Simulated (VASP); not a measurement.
# SrTl2 (P6_3/mmc) in VASP: single point with PBEsol

Aim: the single point of SrTl2 with PBEsol.

Everything below comes from runs of VASP 6.6.1. Logs are shortened: lines on timing, memory, paths and dates and some standing lists are left out, and cuts for length are marked.

### Step 1. The cell of the first run

The structure is hexagonal, space group P6_3/mmc (No. 194). The conventional cell has a = 5.086 Å, b = 5.086 Å, c = 8.174 Å, α = 90.00°, β = 90.00°, γ = 120.00°. Sr (site symmetry -6m2) has 12 Tl at 3.37 to 3.82 Å and 2 Sr at 4.09 Å within 4.4 Å. Tl (site symmetry 3m) has 4 Tl at 3.04 to 3.30 Å and 6 Sr at 3.37 to 3.82 Å within 4.0 Å.

### Step 2. Single point, PBEsol

Input file INCAR:

```
SYSTEM = SrTl2
PREC = Accurate ; ENCUT = 520
EDIFF = 1E-7 ; ISMEAR = 0
SIGMA = 0.1 ; LREAL = .FALSE.
LASPH = .TRUE. ; NELM = 100
ALGO = Fast ; ISIF = 2
LWAVE = .FALSE. ; LCHARG = .TRUE.
GGA = PS ; LELF = .TRUE.
LVHAR = .TRUE. ; NBANDS = 45
```

Input file KPOINTS:

```
Automatic mesh
0
G
  9 9 4
  0 0 0
```

Input file POSCAR:

```
SrTl2
1.0
    5.0861325922      0.0000000000      0.0000000000
   -2.5430662961      4.4047200319      0.0000000000
    0.0000000000      0.0000000000      8.1735569912
Sr Tl
2 4
Direct
    0.0000000000      0.0000000000      0.2500000000
    0.0000000000      0.0000000000      0.7500000000
    0.3333333333      0.6666666667      0.4517531230
    0.6666666667      0.3333333333      0.9517531230
    0.3333333333      0.6666666667      0.0482468770
    0.6666666667      0.3333333333      0.5482468770
```

Potentials or basis: VASP PAW PBE potentials, release 64 (Sr_sv, Tl_d).

Command:

```bash
$ cat potpaw_PBE.64/Sr_sv/POTCAR potpaw_PBE.64/Tl_d/POTCAR > POTCAR
$ mpirun -np 1 vasp_std > vasp.out
```

OUTCAR:

```text
SYSTEM = SrTl2
   PREC = Accurate
   ENCUT = 520
   EDIFF = 1E-7
   ISMEAR = 0
   LREAL = .FALSE.
   LASPH = .TRUE.
   NELM = 100
   ISIF = 2
   GGA = PS

 ion  position               nearest neighbor table
   1  0.000  0.000  0.250-   3 3.37   5 3.37   3 3.37   5 3.37   3 3.37   5 3.37   4 3.82   6 3.82
                             4 3.82   6 3.82   4 3.82   6 3.82   2 4.09   2 4.09
   2  0.000  0.000  0.750-   4 3.37   6 3.37   4 3.37   6 3.37   4 3.37   6 3.37   5 3.82   3 3.82
                             3 3.82   5 3.82   3 3.82   5 3.82   1 4.09   1 4.09
   3  0.333  0.667  0.452-   6 3.04   6 3.04   6 3.04   5 3.30   1 3.37   1 3.37   1 3.37   2 3.82
                             2 3.82   2 3.82
   4  0.667  0.333  0.952-   5 3.04   5 3.04   5 3.04   6 3.30   2 3.37   2 3.37   2 3.37   1 3.82
                             1 3.82   1 3.82
   5  0.333  0.667  0.048-   4 3.04   4 3.04   4 3.04   3 3.30   1 3.37   1 3.37   1 3.37   2 3.82
                             2 3.82   2 3.82
   6  0.667  0.333  0.548-   3 3.04   3 3.04   3 3.04   4 3.30   2 3.37   2 3.37   2 3.37   1 3.82
                             1 3.82   1 3.82

  LATTYP: Found a hexagonal cell.
 ALAT       =     5.0861325922
 C/A-ratio  =     1.6070279024

  Lattice vectors:

 A1 = (   5.0861325922,   0.0000000000,   0.0000000000)
 A2 = (  -2.5430662961,   4.4047200319,   0.0000000000)
 A3 = (   0.0000000000,   0.0000000000,   8.1735569912)

Analysis of symmetry for initial positions (statically):
=====================================================================
 Subroutine PRICEL returns:
 Original cell was already a primitive cell.

 Routine SETGRP: Setting up the symmetry group for a
 hexagonal supercell.

 Subroutine GETGRP returns: Found 24 space group operations
 (whereof 12 operations were pure point group operations)
 out of a pool of 24 trial point group operations.

The static configuration has the point symmetry D_3d.
 The point group associated with its full space group is D_6h.

Analysis of symmetry for dynamics (positions and initial velocities):
=====================================================================
 Subroutine PRICEL returns:
 Original cell was already a primitive cell.

 Routine SETGRP: Setting up the symmetry group for a
 hexagonal supercell.

 Subroutine GETGRP returns: Found 24 space group operations
 (whereof 12 operations were pure point group operations)
 out of a pool of 24 trial point group operations.

The dynamic configuration has the point symmetry D_3d.
 The point group associated with its full space group is D_6h.

 Subroutine INISYM returns: Found 24 space group operations
[... 111 lines left out ...]
   ISIF   =      2    stress and relaxation
   ISYM   =      2    0-nonsym 1-usesym 2-fastsym
   POTIM  = 0.5000    time-step for ionic-motion
   TEBEG  =    0.0;   TEEND  =   0.0 temperature during run
   PSTRESS=    0.0 pullay stress
   NELECT =      72.0000    total number of electrons
   NUPDOWN=      -1.0000    fix difference up-down
   EMIN   =  10.00;   EMAX   =-10.00  energy-range for DOS
   EFERMI =   0.00;   METHOD = LEGACY
   ISMEAR =     0;   SIGMA  =   0.10  broadening in eV -4-tet -1-fermi 0-gaus
   EFERMI_NEDOS =   21; number of points for ismear=-14 and -15
   IALGO  =     68    algorithm
   IMIX   =      4    mixing-type and parameters
     AMIX     =   0.40;   BMIX     =  1.00
     AMIX_MAG =   1.60;   BMIX_MAG =  1.00
  volume/ion in A,a.u.               =      30.52       205.95
  Fermi-wavevector in a.u.,A,eV,Ry     =   1.199352  2.266446 19.571233  1.438445
  Thomas-Fermi vector in A             =   2.335217
   LORBIT       =      0    0 simple, 1 ext, 2 COOP (PROOUT), +10 PAW based schemes
   GGA     = PS    functional components
   LHFCALC =     F    Hartree Fock is set to
   AEXX    =    0.0000 exact exchange contribution
   IVDW    =     0    specifies the selected vdW correction
   LEPSILON=     F    determine dielectric tensor
   LRPA    =     F    only Hartree local field effects (RPA)
 non-spin polarized calculation
 RMM-DIIS sequential band-by-band and
 Gauss-broadening in eV      SIGMA  =   0.10
  energy-cutoff  :      520.00
  volume of cell :      183.11
 maximum number of plane-waves:      4986
 NGX is ok and might be reduce to    40
   NGX = 19   NGY = 19   NGZ = 31

 number of electron      72.0000006 magnetization

 Free energy of the ion-electron system (eV)
  ---------------------------------------------------
  ext. energy  EPLUGINS =         0.00000000
  ---------------------------------------------------
  free energy    TOTEN  =       -16.60946782 eV

  energy without entropy =      -16.59829955  energy(sigma->0) =      -16.60388369

 E-fermi :   5.3048     XC(G=0):  -9.7845

 val. band max:        5.2989100143   @ k =   0.1111   0.0000   0.2500
 cond. band min:       5.3250662109   @ k =   0.1111   0.0000   0.0000
 fundamental gap:      0.0261561966
 Fermi energy:         5.3047797273

 k-point     1 :       0.0000    0.0000    0.0000
  band No.  band energies     occupation
      1     -30.6133      2.00000
      2     -30.6039      2.00000
      3     -12.8034      2.00000
      4     -12.6775      2.00000
      5     -12.6775      2.00000
      6     -12.6554      2.00000
[... 1141 lines left out ...]
     44       8.6695      0.00000
     45       9.8008      0.00000

 [... further k-points ...]

------------------------ aborting loop because EDIFF is reached ----------------------------------------

  FORCE on cell =-STRESS in cart. coord.  units (eV):
  Direction    XX          YY          ZZ          XY          YZ          ZX
  --------------------------------------------------------------------------------------
  -------------------------------------------------------------------------------------
  Total        0.0577310      0.0577310     -0.0275549      0.0000000     -0.0000000      0.0000000
  in kB        0.5051291      0.5051291     -0.2410972      0.0000000     -0.0000000      0.0000000
  external PRESSURE =       0.2563870 kB  Pullay stress =       0.0000000 kB

 VOLUME and BASIS-vectors are now :
 -----------------------------------------------------------------------------
  energy-cutoff  :      520.00
  volume of cell :      183.11
      direct lattice vectors                 reciprocal lattice vectors
     5.086132592  0.000000000  0.000000000     0.196613042  0.113514593  0.000000000
    -2.543066296  4.404720032  0.000000000     0.000000000  0.227029185  0.000000000
     0.000000000  0.000000000  8.173556991     0.000000000  0.000000000  0.122345755

 POSITION                                       TOTAL-FORCE (eV/Angst)
 -----------------------------------------------------------------------------------
      0.00000      0.00000      2.04339        -0.000000      0.000000      0.000000
      0.00000      0.00000      6.13017         0.000000     -0.000000     -0.000000
     -0.00000      2.93648      3.69243         0.000000     -0.000000     -0.001549
      2.54307      1.46824      7.77921        -0.000000      0.000000     -0.001549
     -0.00000      2.93648      0.39435         0.000000     -0.000000      0.001549
      2.54307      1.46824      4.48113         0.000000      0.000000      0.001549
 -----------------------------------------------------------------------------------
    total drift:                               -0.000000     -0.000000      0.000000

  FREE ENERGIE OF THE ION-ELECTRON SYSTEM (eV)
  ---------------------------------------------------
  free  energy   TOTEN  =       -16.6094678173 eV

  energy  without entropy=      -16.5982995544  energy(sigma->0) =      -16.60388369
```

Run time: 3.6 min. Hardware: 1 thread of Intel Xeon 6975P-C (Granite Rapids), shared host; peak memory 0.45 GiB.

What came out:

```
Free energy            : -16.6095 eV
Pressure               : 0.0 GPa
Band gap on the k mesh : zero (bands 36 and 37 overlap by 0.82 eV)
```

Levels at points of the mesh, in eV from the Fermi level:
```
           k point  band 33  band 34  band 35  band 36  band 37  band 38  band 39  band 40
(0.00, 0.00, 0.00)    -1.16    -0.98    -0.98     0.48     1.00     1.00     1.23     1.23
(0.00, 0.00, 0.50)    -0.37    -0.37    -0.33    -0.33    -0.33    -0.33     1.73     1.73
```

Caveat: the PAW data sets were made with another functional, which shifts forces and pressure a little; spin-orbit coupling is left out, which moves the levels of the heavy elements.
